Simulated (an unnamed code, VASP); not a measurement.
# Cross-check of LiBr between VASP and the unnamed code, part 2 of 2

Aim: how closely do two programs agree when they are given the same cell, functional and k mesh? The cell is taken from a series of runs on this material, whose earlier steps may have relaxed, scaled, displaced or heated it; both programs get it as it stands.

VASP 6.6.1 and the unnamed code.

So far: The structure; VASP: relaxation of cell and atoms, PBE.

## 3. The unnamed code: relaxation of cell and atoms, PBE

Level of this step: the unnamed code beside VASP: Kohn-Sham DFT, plane waves, PBE (unnamed code).

The unnamed code runs on its default PAW (the set named soft_2) files.

The same cell, functional and mesh now go to the unnamed code, which takes its cutoff from its data sets.

Input file input.yaml:

```yaml
crystal:
  lattice:
    - [0.0, 2.755611591, 2.755611591]
    - [2.755611591, 0.0, 2.755611591]
    - [2.755611591, 2.755611591, 0.0]
  atoms:
    - { symbol: Li, position: [0.0, 0.0, 0.0] }
    - { symbol: Br, position: [0.5, 0.5, 0.5] }
kpoints:
  mp_grid: { grid: [6, 6, 6] }
hamiltonian:
  xc: pbe
scf:
  occupations: { method: fixed }
output:
  forces: true
  stress: true
  eigenvalues: true
relax:
  adjacent_minimum: "off"
  f_tol: 0.001
  max_steps: 60
  cell: { stress_tol: 0.01 }
```

On the command line:

```
> dft run input.yaml --threads 4 --pin off --max-ram 7168MiB --backend cpu --events-out ev --progress --plain --runs-dir out
```

Numbers of over 12 decimals in the logs are rounded to 6 here.

What it wrote:

```text
Engine: dft, aarch64-unknown-linux-gnu
Pseudopotentials: kind: paw
Pseudopotential: Li, paw, valence charge 3, recommended cutoff 420 eV (normal), Li.paw
Pseudopotential: Br, paw, valence charge 7, recommended cutoff 420 eV (normal), Br.paw
Functional definition: PBE
  parameter kappa = 0.804
  parameter beta = 0.066725
  exchange = pbe_x(kappa = kappa, mu = beta*pi^2/3)
  correlation = pbe_c(beta = beta)
Crystal: 2 atoms, lattice volume = 41.849 Å³
Basis set: ecut = 420 eV, 869 PW (Γ), exchange–correlation on 54×54×54 points (8 copies of the dense FFT grid, shifted against one another)
Bands: 9, of which v1, the nominal top of the filled ones, is band 5 counted from 1 (4 counted from 0)
Symmetry: 48 space group operations
Space group: Fm-3m (ITA 225), of the structure as read, at distance tolerance 3.5e-5 Å
k-points: 16 of 216
Non-local potential: Li, projectors of the file, l = 0: 3, l = 1: 2, l = 2: 1
Non-local potential: Br, projectors of the file, l = 0: 2, l = 1: 2, l = 2: 2
PAW form: soft (Blöchl's): semilocal exchange-correlation on the pseudo side does not see the compensation charge
PAW one-centre angular grid: Li, 110 points (default); XC on 64 Gauss nodes
PAW one-centre angular grid: Br, 110 points (default); XC on 64 Gauss nodes
Initial density: superposition of atomic densities (neutral atoms: chi_scale 0, normalization atom), corrected by the library's trained network
Initial wavefunctions: pseudopotential atomic-orbital guess
Functional: x = pbe(κ = 0.804, μ = 0.219515), c = pbe(β = 0.066725)
SCF iter   1: F=—  HF=-2990.959135 eV  |F-HF|=—  |Δ(HF+E_count)|=         —  Δρ=4.09e-4  dr2=1.18e-4  ethr=1.77e-3  ⟨swp⟩=5.6  Hψ=892  notcnv=0  defer=26
preconditioner: auto → none  [insulator: Δε(μ)=4.912 eV  Ē_g=12.894 eV  n_scr=8 (ndim 8)  ℏωp=16.2 eV  f_vac=0.000  ε∞_Penn≈2.6]
SCF iter   2: F=—  HF=-2990.959136 eV  |F-HF|=—  |Δ(HF+E_count)|=   8.26e-7  Δρ=1.18e-4  dr2=6.04e-6  ethr=1.18e-6  ⟨swp⟩=2.8  Hψ=397  notcnv=0  defer=28
SCF iter   3: F=—  HF=-2990.959144 eV  |F-HF|=—  |Δ(HF+E_count)|=   7.68e-6  Δρ=4.11e-5  dr2=2.97e-7  ethr=6.04e-8  ⟨swp⟩=2.2  Hψ=217  notcnv=0  defer=26
iter 4 did not close the SCF: its close was put off for the readings that it lacked (scf_convergence_deferred on its scf_iter line)
SCF iter   4: F=-2990.959144 eV  HF=-2990.959144 eV  |F-HF|=2.61e-8  |Δ(HF+E_count)|=   2.25e-7  Δρ=7.43e-6  dr2=3.90e-8  ethr=2.97e-9  ⟨swp⟩=2.0  Hψ=224  notcnv=0  defer=29
iter 5 did not close the SCF: its close was put off for the readings that it lacked (scf_convergence_deferred on its scf_iter line)
SCF iter   5: F=-2990.959144 eV  HF=-2990.959144 eV  |F-HF|=4.46e-10  |Δ(HF+E_count)|=   1.15e-8  Δρ=1.16e-6  dr2=4.25e-10  ethr=3.90e-10  ⟨swp⟩=2.1  Hψ=202  notcnv=0  defer=29
SCF iter   6: F=-2990.959144 eV  HF=-2990.959144 eV  |F-HF|=1.36e-12  |Δ(HF+E_count)|=  2.09e-10  Δρ=7.29e-8  dr2=8.45e-13  ethr=4.25e-12  ⟨swp⟩=4.8  Hψ=744  notcnv=0
SCF 1 converged in 6 iterations: F = -2990.959144 eV  dr2 = 8.45e-13
  greatest PAW one-centre occupation: 1.000 electrons in one spin orbital (limit 2), on the Li atom at site 0 (counted from 0), in its partial waves of l = 0
relax step   1: F+E_penalty+E_count = -2990.95914407 eV  Δ(F+E_penalty+E_count) = +0.000e0 eV  max|allowed force component| = 6.874e-30 eV/Å  Δτ_max = 0.0000 Å  P = +0.002 GPa  Ω = 41.849 Å³  (6 SCF iters, dr2 threshold 1.00e-7 eV, accepted)
Initial density: handed on by an earlier stage of this run
Initial wavefunctions: pseudopotential atomic-orbital guess (no wavefunctions were taken with the density)
iter 1 solved again at ethr=7.41e-6 eV; its pass at ethr=3.10e-3 eV (dr2=7.41e-4 eV) is discarded
SCF iter   1: F=—  HF=-2990.959132 eV  |F-HF|=—  |Δ(HF+E_count)|=         —  Δρ=4.22e-6  dr2=2.96e-9  ethr=7.41e-6  ⟨swp⟩=2.6  Hψ=1236  notcnv=0  defer=30
eigensolver tolerance schedule: the retry pair's looser diagonalisation over-reported the residual by 250643.18 of it (diagonalisation noise at an unbounded share of the residual, at the tolerance the schedule requests for it); recorded, not acted on — ethr = c·dr2/N_el stays at c = 1.0e-1
preconditioner: auto → none  [insulator: Δε(μ)=4.914 eV  Ē_g=12.898 eV  n_scr=8 (ndim 8)  ℏωp=16.2 eV  f_vac=0.000  ε∞_Penn≈2.6]
SCF iter   2: F=—  HF=-2990.959144 eV  |F-HF|=—  |Δ(HF+E_count)|=   1.25e-5  Δρ=2.51e-6  dr2=1.81e-9  ethr=2.96e-11  ⟨swp⟩=4.1  Hψ=358  notcnv=0  defer=27
SCF iter   3: F=—  HF=-2990.959144 eV  |F-HF|=—  |Δ(HF+E_count)|=  1.39e-10  Δρ=1.53e-6  dr2=4.90e-10  ethr=1.81e-11  ⟨swp⟩=1.0  Hψ=144  notcnv=0  defer=27
SCF iter   4: F=—  HF=-2990.959144 eV  |F-HF|=—  |Δ(HF+E_count)|=  5.00e-11  Δρ=9.77e-7  dr2=1.62e-10  ethr=4.90e-12  ⟨swp⟩=1.0  Hψ=144  notcnv=0  defer=27
SCF iter   5: F=—  HF=-2990.959144 eV  |F-HF|=—  |Δ(HF+E_count)|=  3.91e-11  Δρ=7.37e-7  dr2=8.94e-11  ethr=1.62e-12  ⟨swp⟩=1.0  Hψ=144  notcnv=0  defer=27
SCF iter   6: F=—  HF=-2990.959144 eV  |F-HF|=—  |Δ(HF+E_count)|=  3.46e-11  Δρ=4.50e-7  dr2=3.34e-11  ethr=8.94e-13 (applied; sched 1.00e-12)  ⟨swp⟩=1.0  Hψ=144  notcnv=0  defer=27
SCF iter   7: F=—  HF=-2990.959144 eV  |F-HF|=—  |Δ(HF+E_count)|=  1.73e-11  Δρ=2.27e-7  dr2=8.50e-12  ethr=3.34e-13 (applied; sched 1.00e-12)  ⟨swp⟩=1.0  Hψ=144  notcnv=0  defer=27
SCF iter   8: F=—  HF=-2990.959144 eV  |F-HF|=—  |Δ(HF+E_count)|=  3.64e-12  Δρ=9.93e-8  dr2=1.62e-12  ethr=8.50e-14 (applied; sched 1.00e-12)  ⟨swp⟩=1.2  Hψ=153  notcnv=0  defer=27
SCF iter   9: F=-2990.959144 eV  HF=-2990.959144 eV  |F-HF|=4.55e-13  |Δ(HF+E_count)|=  1.82e-12  Δρ=3.92e-8  dr2=2.54e-13  ethr=1.00e-12  ⟨swp⟩=8.5  Hψ=798  notcnv=0
SCF 2 converged in 9 iterations: F = -2990.959144 eV  dr2 = 2.54e-13
relax step   2: F+E_penalty+E_count = -2990.95914407 eV  Δ(F+E_penalty+E_count) = +9.095e-13 eV  max|allowed force component| = 4.499e-30 eV/Å  Δτ_max = 0.0000 Å  P = +0.002 GPa  Ω = 41.849 Å³  stress off target by 1.88e-3 GPa  SCF on the basis re-selected at this cell (its energy is not comparable with the rows above)  (9 SCF iters)
basis re-selected at this cell: Δ(F+E_penalty+E_count) = +9.095e-13 eV, ΔP = +0.000 GPa vs the last step (what re-selecting the basis moved, of the pressure what is left beyond the Pulay correction that the steps carried, after the strain that the cell walked since its last selection, with what the two solves' SCF thresholds leave and, on support functions, any second-order correction that the steps lacked; it is no  [...]
SCF converged after 9 iterations
Free energy (F): -2990.959144 eV
Harris-Foulkes:  -2990.959144 eV  (|F-HF|=4.55e-13)
Internal energy: -2990.959144 eV  (E = F + TS)
E sigma→0 (E₀):  -2990.959144 eV
Fermi energy:    1.993217 eV
--- Per-component energies (eV) ---
  E_band       = -102.553035
  E_kinetic    = 155.558289
  E_local      = -313.180128  (includes V_loc(G=0)·N_el)
  E_nonlocal   = 37.097717
  E_hartree    = 80.292738
  E_xc         = -275.912899
  E_vxc        = -118.273166  (∫ρ·V_xc dr)
  E_paw        = -2267.624265  (= ΣΔE_a)
  E_vpaw       = -24.341241  (= ΣTr[D̂ρ^β])
  E_aug_tail   = 0.000022  (compensation charges beyond the density's cutoff)
  E_ewald      = -407.190618
  E_smearing   = -0.000000  (= −TS)
  E_closure    = 0.000000  (closes the sum)
  Σ components = -2990.959144   (vs F -2990.959144, Δ=0.00e0)
--- Forces (eV/Å), atoms counted from 1 ---
  atom   1  Li    -0.00000000     0.00000000    -0.00000000
  atom   2  Br     0.00000000    -0.00000000     0.00000000
  max |Σ_I F_I| component: 8.88e-30 eV/Å
--- Stress (GPa, compression-positive) ---
        0.001879      -0.000000       0.000000
       -0.000000       0.001879       0.000000
        0.000000      -0.000000       0.001879
  P = ⅓ Tr σ = 0.0019 GPa (0.019 kbar)
--- Band table (eV; the first three rows and the last of 16) ---
  k-point 0: bands = ["-42.4027", "-11.4205", "1.9932", "1.9932", "1.9932", "6.9075", "12.5020", "12.5020", "12.5020"]
  k-point 1: bands = ["-42.4024", "-11.3129", "1.0626", "1.9227", "1.9227", "7.6883", "11.5597", "11.9514", "11.9514"]
  k-point 2: bands = ["-42.4020", "-11.0815", "-0.2957", "1.7935", "1.7935", "7.8542", "10.5922", "10.5922", "12.4778"]
  k-point 15: bands = ["-42.4014", "-10.7726", "-0.5138", "0.3258", "0.8654", "9.1303", "10.3082", "11.7587", "12.5097"]
--- Relaxed structure (1 steps of the walk, 1 accepted, 1 SCFs on fresh bases) ---
  F+E_penalty+E_count = -2990.95914407 eV   max|allowed force component| = 4.499e-30 eV/Å   (the final SCF, on the basis selected at the relaxed cell)
  cell:  # Å, volume = 41.8489 Å³
    - [0.0, 2.755611591, 2.755611591]
    - [2.755611591, 0.0, 2.755611591]
    - [2.755611591, 2.755611591, 0.0]
  atoms:
    - { symbol: Li, position: [0.0, 0.0, 0.0] }
    - { symbol: Br, position: [0.5, 0.5, 0.5] }
```

Elapsed: 0.61 s, on 4 threads of Arm Neoverse V1, shared host; peak memory 0.28 GiB.

The column dr2 measures how far the density is from self-consistency, as an energy; F and HF (Harris–Foulkes) agree once it is small.

## 4. Comparison

Known differences besides the potentials themselves: fixed occupations in the unnamed code, narrow Gaussian smearing in VASP; the cutoff is 420 eV in the unnamed code and 600 eV in VASP; the unnamed code adds a Pulay correction to the stress that steers its cell, VASP none. Total energies have different zeros and are not compared.

The two programs side by side:

| quantity | unnamed code | VASP | difference |
| --- | --- | --- | --- |
| volume (Å³) | 41.85 | 41.74 | +0.26 % |
| edge a after relaxation, in the typed setting (Å) | 3.897 | 3.894 | +0.09 % |

## 5. Results

| Property | Result |
| --- | --- |
| difference in volume (relaxation of cell and atoms, PBE) | 0.26 % |

**Reading.** The difference in volume is 0.26 % (relaxation of cell and atoms, PBE), within the 1.2 % picked in this series as the mark of a large difference, as far as the stopping tolerances let one tell. How closely two codes agree says nothing of how well the functional describes the real material.

[Lines on the potential files, build, host, timing and source positions are cut from VASP's logs without a mark.]

[Logs are printed without paths, hosts, clocks, repeated set-up lines and the standing remarks that a program may print on its own settings, such as how far it seeks lower states.]

[Hosts, paths, dates, database ids (printed as entryN), source tags and the programs' standing remarks are cut or masked in the printed files.]

[VASP runs that did not converge can be left out without a line of their own.]
